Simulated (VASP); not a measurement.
# Lattice of CaHCl across functionals and dispersion corrections, part 2 of 3

How close do the usual functionals, with and without dispersion, come to the cell of CaHCl? LASPH is on for some levels and off for others; the table marks which. The start is a cell from a database of measured crystal structures.

VASP 6.6.1, plane waves and PAW; the level of theory is named at each step.

So far. Step 2 (Relaxation with PBEsol): It ends with a largest force of 0.005 eV/Å and a pressure of -0.01 GPa. The volume lies -4.6 % from that of the database's start, which holds the thermal and zero-point expansion of its experiment. The conventional cell has a = 3.782 and c = 6.741 Å.

### 3. Relaxation with LDA

This step: LDA; plane waves and PAW (Ca_sv, H, Cl) (VASP 6.6.1).

LDA, the lowest rung, knows the local density alone.

The input, INCAR:

```
SYSTEM = CaHCl
PREC = Accurate
ENCUT = 520
EDIFF = 1E-06
NELM = 100
ISMEAR = -1
SIGMA = 0.05
LREAL = .FALSE.
ALGO = Normal
GGA = CA
NBANDS = 24
LORBIT = 11
LWAVE = .FALSE.
LCHARG = .FALSE.
KPAR = 2
IBRION = 2
NSW = 60
ISIF = 3
EDIFFG = -0.01
```

The input, POSCAR:

```
CaHCl
1.0
    3.8440000000      0.0000000000      0.0000000000
    0.0000000000      3.8440000000      0.0000000000
    0.0000000000      0.0000000000      6.8370000000
Ca H Cl
2 2 2
Direct
    0.5000000000      0.0000000000      0.1949000000
    0.0000000000      0.5000000000      0.8051000000
    0.0000000000      0.0000000000      0.0000000000
    0.5000000000      0.5000000000      0.0000000000
    0.5000000000      0.0000000000      0.6495000000
    0.0000000000      0.5000000000      0.3505000000
```

The input, KPOINTS:

```
Automatic mesh
0
Gamma
5 5 3
0 0 0
```

The projector-augmented-wave data sets are Ca_sv, H and Cl (PBE family, release 64).

Run with:

```bash
mpirun -np 2 vasp_std
```

What it wrote:

```text
[banner, memory and clock lines left out]
running    2 mpi-ranks, on    1 nodes
 distrk:  each k-point on    1 cores,    2 groups
 distr:  one band on    1 cores,    1 groups

 POSCAR found type information on POSCAR CaH Cl
 POSCAR found :  3 types and       6 ions
 [... a notice as in an earlier step ...]

 LDA part: xc-table for (Slater(with rela. corr.)+CA(PZ))
 , standard interpolation
 POSCAR, INCAR and KPOINTS ok, starting setup
 FFT: planning ... GRIDC
 FFT: planning ... GRID_SOFT
 FFT: planning ... GRID
 WAVECAR not read
 entering main loop
       N       E                     dE             d eps       ncg     rms          rms(c)
DAV:   1     0.311028547057E+03    0.31103E+03   -0.17596E+04   576   0.140E+03
DAV:   2    -0.257801976566E+00   -0.31129E+03   -0.30285E+03   672   0.376E+02
DAV:   3    -0.251586136732E+02   -0.24901E+02   -0.24826E+02   912   0.908E+01
DAV:   4    -0.262318840667E+02   -0.10733E+01   -0.10718E+01   952   0.176E+01
DAV:   5    -0.262658769301E+02   -0.33993E-01   -0.33992E-01   840   0.200E+00    0.741E+00
DAV:   6    -0.255051872919E+02    0.76069E+00   -0.98723E-01   704   0.568E+00    0.411E+00
DAV:   7    -0.252668864319E+02    0.23830E+00   -0.13864E+00   704   0.589E+00    0.913E-01
DAV:   8    -0.252718642536E+02   -0.49778E-02   -0.14280E-01   768   0.224E+00    0.457E-01
DAV:   9    -0.252709919084E+02    0.87235E-03   -0.14475E-02   728   0.682E-01    0.215E-01
DAV:  10    -0.252706351393E+02    0.35677E-03   -0.33294E-03   776   0.325E-01    0.574E-02
DAV:  11    -0.252705765021E+02    0.58637E-04   -0.48534E-04   824   0.128E-01    0.473E-02
DAV:  12    -0.252705866289E+02   -0.10127E-04   -0.10497E-04   768   0.453E-02    0.297E-02
DAV:  13    -0.252705808282E+02    0.58007E-05   -0.82743E-05   600   0.366E-02    0.116E-02
DAV:  14    -0.252705787479E+02    0.20804E-05   -0.10150E-05   664   0.157E-02    0.256E-03
DAV:  15    -0.252705787764E+02   -0.28569E-07   -0.87321E-07   520   0.471E-03
   1 F= -.25270579E+02 E0= -.25270579E+02  d E =-.252706E+02
 curvature:   0.00 expect dE= 0.000E+00 dE for cont linesearch  0.000E+00
 trial: gam= 0.00000 g(F)=  0.813E-03 g(S)=  0.197E+00 ort = 0.000E+00 (trialstep = 0.100E+01)
 search vector abs. value=  0.197E+00
 bond charge predicted
       N       E                     dE             d eps       ncg     rms          rms(c)
DAV:   1    -0.264563715876E+02   -0.11858E+01   -0.28434E+01   608   0.415E+01    0.628E+00
DAV:   2    -0.255965599520E+02    0.85981E+00   -0.24196E+00   696   0.111E+01    0.279E+00
DAV:   3    -0.253894906719E+02    0.20707E+00   -0.77259E-01   880   0.603E+00    0.103E+00
DAV:   4    -0.253940137303E+02   -0.45231E-02   -0.80746E-02   944   0.124E+00    0.417E-01
DAV:   5    -0.253980104893E+02   -0.39968E-02   -0.15903E-02  1080   0.504E-01    0.248E-01
DAV:   6    -0.253996518425E+02   -0.16414E-02   -0.27715E-03  1024   0.312E-01    0.449E-02
DAV:   7    -0.253997057569E+02   -0.53914E-04   -0.44104E-04  1104   0.115E-01    0.228E-02
DAV:   8    -0.253996987140E+02    0.70429E-05   -0.18021E-05   784   0.296E-02    0.640E-03
DAV:   9    -0.253996983098E+02    0.40418E-06   -0.28082E-06   776   0.838E-03
   2 F= -.25399698E+02 E0= -.25399698E+02  d E =-.129120E+00
[...]
3 F= -.25409078E+02 E0= -.25409078E+02  d E =-.138499E+00
[...]
4 F= -.25409091E+02 E0= -.25409091E+02  d E =-.138512E+00
[...]
5 F= -.25409422E+02 E0= -.25409422E+02  d E =-.331320E-03
[...]
6 F= -.25409792E+02 E0= -.25409792E+02  d E =-.701357E-03
[...]
7 F= -.25409951E+02 E0= -.25409951E+02  d E =-.158842E-03
 trial-energy change:   -0.000159  1 .order   -0.000162   -0.000212   -0.000112
 step:   3.5023(harm=  3.5023)  dis= 0.00388  next Energy=   -25.410017 (dE=-0.225E-03)
 bond charge predicted
       N       E                     dE             d eps       ncg     rms          rms(c)
DAV:   1    -0.254104530416E+02   -0.50137E-03   -0.54058E-02   576   0.152E+00    0.136E-01
DAV:   2    -0.254101908876E+02    0.26215E-03   -0.18243E-03   784   0.321E-01    0.745E-02
DAV:   3    -0.254100098077E+02    0.18108E-03   -0.26046E-04   792   0.120E-01    0.241E-02
DAV:   4    -0.254099990674E+02    0.10740E-04   -0.46442E-05   848   0.435E-02    0.107E-02
DAV:   5    -0.254099982223E+02    0.84503E-06   -0.56687E-06   768   0.139E-02
   8 F= -.25409998E+02 E0= -.25409998E+02  d E =-.206077E-03
 curvature:  -2.24 expect dE=-0.127E-03 dE for cont linesearch -0.484E-06
 trial: gam= 0.46327 g(F)=  0.372E-05 g(S)=  0.528E-04 ort =-0.595E-05 (trialstep = 0.202E+01)
 search vector abs. value=  0.863E-04
 reached required accuracy - stopping structural energy minimisation
```

It took 78 s on 2 MPI ranks of Intel Xeon Platinum 8175M at 2.50GHz (Skylake/Cascade Lake), shared host; peak memory 0.38 GiB; 2.6 min of CPU time.

From OUTCAR (step 3):

```text
 Found     12 irreducible k-points:

   NELECT =      36.0000    total number of electrons

 E-fermi :   3.4086

 k-point     1 :       0.0000    0.0000    0.0000
  band No.  band energies     occupation
    ...
     14       0.0325      2.00000
     15       0.7285      2.00000
     16       0.7285      2.00000
     17       0.7486      2.00000
     18       2.1978      2.00000
     19       6.1973      0.00000
     20       7.0340      0.00000
     21       7.6326      0.00000
     22       7.6326      0.00000
     23       8.3338      0.00000
    ...

 k-point     2 :       0.2000    0.0000    0.0000
  band No.  band energies     occupation
    ...
     14      -0.3104      2.00000
     15       0.3992      2.00000
     16       0.5445      2.00000
     17       1.4874      2.00000
     18       2.1787      2.00000
     19       6.6701      0.00000
     20       6.7488      0.00000
     21       7.2329      0.00000
     22       7.2899      0.00000
     23       8.4536      0.00000
    ...

  Total       -0.0455457     -0.0455457     -0.0491280      0.0000000      0.0000000      0.0000000
  in kB       -0.7930611     -0.7930611     -0.8554369      0.0000000      0.0000000      0.0000000
  external PRESSURE =      -0.8138530 kB  Pullay stress =       0.0000000 kB

  energy-cutoff  :      520.00
  volume of cell :       92.01
      direct lattice vectors                 reciprocal lattice vectors
     3.731024549  0.000000000  0.000000000     0.268022895  0.000000000  0.000000000
     0.000000000  3.731024549  0.000000000     0.000000000  0.268022895  0.000000000
    -0.000000000  0.000000000  6.609908968    -0.000000000  0.000000000  0.151288014

 POSITION                                       TOTAL-FORCE (eV/Angst)
 -----------------------------------------------------------------------------------
      1.86551      0.00000      1.29861         0.000000      0.000000     -0.003815
      3.73102      1.86551      5.31130        -0.000000      0.000000      0.003815
     -0.00000      0.00000      6.60991         0.000000      0.000000     -0.000000
      1.86551      1.86551      6.60991         0.000000     -0.000000     -0.000000
      1.86551      0.00000      4.29550         0.000000      0.000000     -0.004898
     -0.00000      1.86551      2.31441        -0.000000      0.000000      0.004898
 -----------------------------------------------------------------------------------
    total drift:                                0.000000     -0.000000     -0.000000

  FREE ENERGIE OF THE ION-ELECTRON SYSTEM (eV)
  ---------------------------------------------------
  free  energy   TOTEN  =       -25.4099982223 eV

  energy  without entropy=      -25.4099982223  energy(sigma->0) =      -25.40999822

 total charge
# of ion       s       p       d       tot
------------------------------------------
    1        2.030   5.850   0.278   8.157
    2        2.030   5.850   0.278   8.157
    3        0.537   0.002   0.000   0.539
    4        0.537   0.002   0.000   0.539
    5        1.578   3.530   0.000   5.108
    6        1.578   3.530   0.000   5.108
--------------------------------------------------
tot          8.289  18.763   0.556  27.607

[... 9 parts as in an earlier step ...]

[... 5 further parts left out ...]
```

The PAW data sets were made with PBE, though LDA sets exist; this is a small mismatch. After so large a change of volume the plane waves of the start cell no longer fit, so the final stress carries a basis-set error.

Relaxation path:

```tsv
step	energy less that of the first step (eV)	largest force (eV/Å)	pressure (GPa)	volume (Å³)
1	0.0000	0.0918	-4.52	101.03
2	-0.1291	0.0390	-1.33	94.24
3	-0.1385	0.0503	-0.08	92.14
4	-0.1385	0.0514	0.03	91.97
5	-0.1388	0.0341	0.04	91.95
6	-0.1392	0.0237	0.03	91.89
7	-0.1394	0.0153	-0.02	91.95
8	-0.1394	0.0049	-0.08	92.01
```

```tsv
conventional cell, symmetrised	before	after	change
a (Å)	3.844	3.731	-2.9 %
b (Å)	3.844	3.731	-2.9 %
c (Å)	6.837	6.610	-3.3 %
volume (Å³/atom)	16.84	15.34	-8.9 %
```

The atoms that moved most (Å, as changes of fractional coordinates times the final cell):

```tsv
atom	dx	dy	dz	length
Ca1	0.000	0.000	0.010	0.010
Ca2	0.000	0.000	-0.010	0.010
```

Final coordinates:

```cif
data_structure
_symmetry_space_group_name_H-M 'P 1'
_symmetry_Int_Tables_number 1
_cell_length_a 3.7310
_cell_length_b 3.7310
_cell_length_c 6.6099
_cell_angle_alpha 90.000
_cell_angle_beta 90.000
_cell_angle_gamma 90.000
_cell_volume 92.01
loop_
_atom_site_label
_atom_site_type_symbol
_atom_site_fract_x
_atom_site_fract_y
_atom_site_fract_z
_atom_site_occupancy
Ca1 Ca 0.50000 0.00000 0.19646 1
Ca2 Ca 0.00000 0.50000 0.80354 1
H3 H 0.00000 0.00000 0.00000 1
H4 H 0.50000 0.50000 0.00000 1
Cl5 Cl 0.50000 0.00000 0.64986 1
Cl6 Cl 0.00000 0.50000 0.35014 1
```

This step gave:

* free energy (TOTEN): -25.41 eV
* Fermi energy: 3.409 eV
* pressure: -0.08139 GPa
* valence top at k: 0.2, 0, 0.3333
* SCF cycles over all ionic steps: 59
* gap on the k-mesh: 3.551 eV
* least direct gap on the k-mesh: 3.563 eV

It ends at 15.34 Å³/atom, -8.9 % from the start, with -0.08 GPa left. The conventional cell has a = 3.731 and c = 6.610 Å.

### 4. Relaxation with PBE

This step: PBE; plane waves and PAW (Ca_sv, H, Cl) (VASP 6.6.1).

PBE, the usual starting point, adds the gradient of the density.

Edit INCAR of step 3 so:

```diff
@@ -9,3 +9,3 @@
 ALGO = Normal
-GGA = CA
+GGA = PE
 NBANDS = 24
```

POSCAR is that of step 3.

KPOINTS is that of step 3.

Run with:

```bash
mpirun -np 2 vasp_std
```

What it wrote:

```text
[banner, memory and clock lines left out]
running    2 mpi-ranks, on    1 nodes
[...]
LDA part: xc-table for (Slater+PW92), standard interpolation
 POSCAR, INCAR and KPOINTS ok, starting setup
[...]
entering main loop
       N       E                     dE             d eps       ncg     rms          rms(c)
DAV:   1     0.315928699882E+03    0.31593E+03   -0.17660E+04   576   0.140E+03
DAV:   2     0.102130266194E+01   -0.31491E+03   -0.30563E+03   680   0.378E+02
DAV:   3    -0.232611473758E+02   -0.24282E+02   -0.24216E+02   904   0.911E+01
DAV:   4    -0.243133010782E+02   -0.10522E+01   -0.10509E+01   952   0.174E+01
[...]
DAV:  13    -0.232956650369E+02   -0.26295E-05   -0.16123E-04   704   0.616E-02    0.141E-02
DAV:  14    -0.232956625929E+02    0.24441E-05   -0.15291E-05   656   0.205E-02    0.657E-03
DAV:  15    -0.232956620654E+02    0.52742E-06   -0.42618E-06   600   0.922E-03
   1 F= -.23295662E+02 E0= -.23295662E+02  d E =-.232957E+02
[... from here on, the cycles between the ionic steps are left out ...]
   2 F= -.23297542E+02 E0= -.23297542E+02  d E =-.188027E-02
   3 F= -.23300211E+02 E0= -.23300211E+02  d E =-.454891E-02
   4 F= -.23301943E+02 E0= -.23301943E+02  d E =-.173217E-02
   5 F= -.23304016E+02 E0= -.23304016E+02  d E =-.380512E-02
   6 F= -.23305471E+02 E0= -.23305471E+02  d E =-.145527E-02
   7 F= -.23307099E+02 E0= -.23307099E+02  d E =-.308272E-02
   8 F= -.23307180E+02 E0= -.23307180E+02  d E =-.316419E-02
   9 F= -.23307841E+02 E0= -.23307841E+02  d E =-.660757E-03
  10 F= -.23307953E+02 E0= -.23307953E+02  d E =-.772858E-03
  11 F= -.23307976E+02 E0= -.23307976E+02  d E =-.796095E-03
[...]
reached required accuracy - stopping structural energy minimisation
```

Run time: 2 min. Hardware: 2 MPI ranks; peak memory 0.44 GiB; 4.1 min of CPU time.

From OUTCAR (step 4):

```text
  Total       -0.0543476     -0.0543476     -0.0152880      0.0000000      0.0000000      0.0000000
  in kB       -0.8408324     -0.8408324     -0.2365270      0.0000000      0.0000000      0.0000000
  external PRESSURE =      -0.6393973 kB  Pullay stress =       0.0000000 kB

 POSITION                                       TOTAL-FORCE (eV/Angst)
 -----------------------------------------------------------------------------------
      1.90191      0.00000      1.32616         0.000000      0.000000      0.005452
      0.00000      1.90191      5.83105        -0.000000     -0.000000     -0.005452
      0.00000      0.00000      0.00000         0.000000      0.000000     -0.000000
      1.90191      1.90191      0.00000         0.000000      0.000000     -0.000000
      1.90191      0.00000      4.72132         0.000000      0.000000      0.008939
      0.00000      1.90191      2.43589        -0.000000      0.000000     -0.008939
 -----------------------------------------------------------------------------------
    total drift:                                0.000000      0.000000     -0.000000

  FREE ENERGIE OF THE ION-ELECTRON SYSTEM (eV)
  ---------------------------------------------------
  free  energy   TOTEN  =       -23.3079763841 eV

  energy  without entropy=      -23.3079763841  energy(sigma->0) =      -23.30797638

[... 2 parts as in an earlier step ...]

[... 2 further parts left out ...]
[key lines of the parts left out:]
E-fermi :   2.8027
```

Relaxation path:

```tsv
step	energy less that of the first step (eV)	largest force (eV/Å)	pressure (GPa)	volume (Å³)
1	0.0000	0.1072	0.23	101.03
2	-0.0019	0.0844	0.09	101.37
3	-0.0045	0.0662	-0.31	102.42
4	-0.0063	0.0534	-0.16	102.21
5	-0.0084	0.0357	0.27	101.59
6	-0.0098	0.0198	0.19	101.96
7	-0.0114	0.0333	0.05	102.84
8	-0.0115	0.0438	0.01	103.09
9	-0.0122	0.0131	-0.03	103.36
10	-0.0123	0.0176	-0.07	103.63
11	-0.0123	0.0089	-0.06	103.56
```

```tsv
conventional cell, symmetrised	before	after	change
a (Å)	3.844	3.804	-1.0 %
b (Å)	3.844	3.804	-1.0 %
c (Å)	6.837	7.157	+4.7 %
volume (Å³/atom)	16.84	17.26	+2.5 %
```

The atoms that moved most (Å, as changes of fractional coordinates times the final cell):

```tsv
atom	dx	dy	dz	length
Cl5	0.000	0.000	0.073	0.073
Cl6	0.000	0.000	-0.073	0.073
Ca1	0.000	0.000	-0.069	0.069
Ca2	0.000	0.000	0.069	0.069
```

The relaxed structure:

```xyz
6
Lattice="3.8038 0.0000 0.0000 0.0000 3.8038 0.0000 0.0000 0.0000 7.1572" Properties=species:S:1:pos:R:3 pbc="T T T"
Ca    1.9019    0.0000    1.3262
Ca    0.0000    1.9019    5.8310
H     0.0000    0.0000    0.0000
H     1.9019    1.9019    0.0000
Cl    1.9019    0.0000    4.7213
Cl    0.0000    1.9019    2.4359
```

It ends at 17.26 Å³/atom, +2.5 % from the start, with -0.06 GPa left. The conventional cell has a = 3.804 and c = 7.157 Å.

### 5. Relaxation with r2SCAN

This step: r2SCAN; plane waves and PAW (Ca_sv, H, Cl) (VASP 6.6.1).

r2SCAN adds the kinetic-energy density, costs more than a GGA and is run with LASPH.

Edit INCAR of step 4 so:

```diff
@@ -9,3 +9,4 @@
 ALGO = Normal
-GGA = PE
+METAGGA = R2SCAN
+LASPH = .TRUE.
 NBANDS = 24
```

POSCAR is that of step 4.

KPOINTS is that of step 4.

Run with:

```bash
mpirun -np 2 vasp_std
```

What it wrote:

```text
[banner, memory and clock lines left out]
running    2 mpi-ranks, on    1 nodes
[...]
[... a notice as in an earlier step ...]

 LDA part: xc-table for (None), standard interpolation
 POSCAR, INCAR and KPOINTS ok, starting setup
[...]
entering main loop
       N       E                     dE             d eps       ncg     rms          rms(c)
DAV:   1     0.300447349293E+03    0.30045E+03   -0.18036E+04   576   0.143E+03
DAV:   2    -0.248189492126E+02   -0.32527E+03   -0.31564E+03   680   0.390E+02
DAV:   3    -0.501582361622E+02   -0.25339E+02   -0.25263E+02   920   0.946E+01
DAV:   4    -0.515278003504E+02   -0.13696E+01   -0.13662E+01   952   0.188E+01
[...]
DAV:  13    -0.434774868519E+02   -0.59029E-05   -0.72324E-06   632   0.199E-02    0.414E-03
DAV:  14    -0.434774880092E+02   -0.11573E-05   -0.11939E-06   568   0.864E-03    0.927E-04
DAV:  15    -0.434774881150E+02   -0.10585E-06   -0.18216E-07   520   0.335E-03
   1 F= -.43477488E+02 E0= -.43477488E+02  d E =-.434775E+02
[... from here on, the cycles between the ionic steps are left out ...]
   2 F= -.43479743E+02 E0= -.43479743E+02  d E =-.225521E-02
   3 F= -.43479982E+02 E0= -.43479982E+02  d E =-.249433E-02
   4 F= -.43480292E+02 E0= -.43480292E+02  d E =-.309741E-03
   5 F= -.43480942E+02 E0= -.43480942E+02  d E =-.959799E-03
   6 F= -.43481136E+02 E0= -.43481136E+02  d E =-.115329E-02
   7 F= -.43481222E+02 E0= -.43481222E+02  d E =-.123955E-02
   8 F= -.43481350E+02 E0= -.43481350E+02  d E =-.127725E-03
 trial-energy change:   -0.000128  1 .order   -0.000127   -0.000227   -0.000028
 step:   2.9695(harm=  2.9695)  dis= 0.00199  next Energy=   -43.481351 (dE=-0.129E-03)
 reached required accuracy - stopping structural energy minimisation
```

The job ended after 6.8 min (2 MPI ranks; peak memory 0.46 GiB; 13 min of CPU time).

Parts of OUTCAR (step 5):

```text
  Total       -0.0193405     -0.0193405      0.0107929      0.0000000      0.0000000      0.0000000
  in kB       -0.3089635     -0.3089635      0.1724159      0.0000000      0.0000000      0.0000000
  external PRESSURE =      -0.1485037 kB  Pullay stress =       0.0000000 kB

 POSITION                                       TOTAL-FORCE (eV/Angst)
 -----------------------------------------------------------------------------------
      1.90879      0.00000      1.32360        -0.000000      0.000000      0.000698
     -0.00000      1.90879      5.55808         0.000000     -0.000000     -0.000698
      0.00000      0.00000      0.00000         0.000000     -0.000000      0.000000
      1.90879      1.90879      0.00000        -0.000000     -0.000000      0.000000
      1.90879      0.00000      4.48861         0.000000     -0.000000     -0.004430
     -0.00000      1.90879      2.39307        -0.000000      0.000000      0.004430
 -----------------------------------------------------------------------------------
    total drift:                                0.000000      0.000000      0.000000

  FREE ENERGIE OF THE ION-ELECTRON SYSTEM (eV)
  ---------------------------------------------------
  free  energy   TOTEN  =       -43.4813497224 eV

  energy  without entropy=      -43.4813497223  energy(sigma->0) =      -43.48134972

[... 2 parts as in an earlier step ...]

[... 2 further parts left out ...]
[key lines of the parts left out:]
E-fermi :   2.8121
```

(Part 2 of 3 ends here.)

[Lines on the potential files, build, host, timing and source positions are cut from VASP's logs without a mark.]

[Logs are printed without paths, hosts, clocks, repeated set-up lines and the standing remarks that a program may print on its own settings, such as how far it seeks lower states.]

[Hosts, paths, dates, database ids (printed as entryN), source tags and the programs' standing remarks are cut or masked in the printed files.]

[A measured line is paired with the nearest computed mode of its activity, which favours agreement.]

[In band tables of VASP the shares of atoms and orbitals are scaled to a sum of 1 inside the atoms' spheres.]
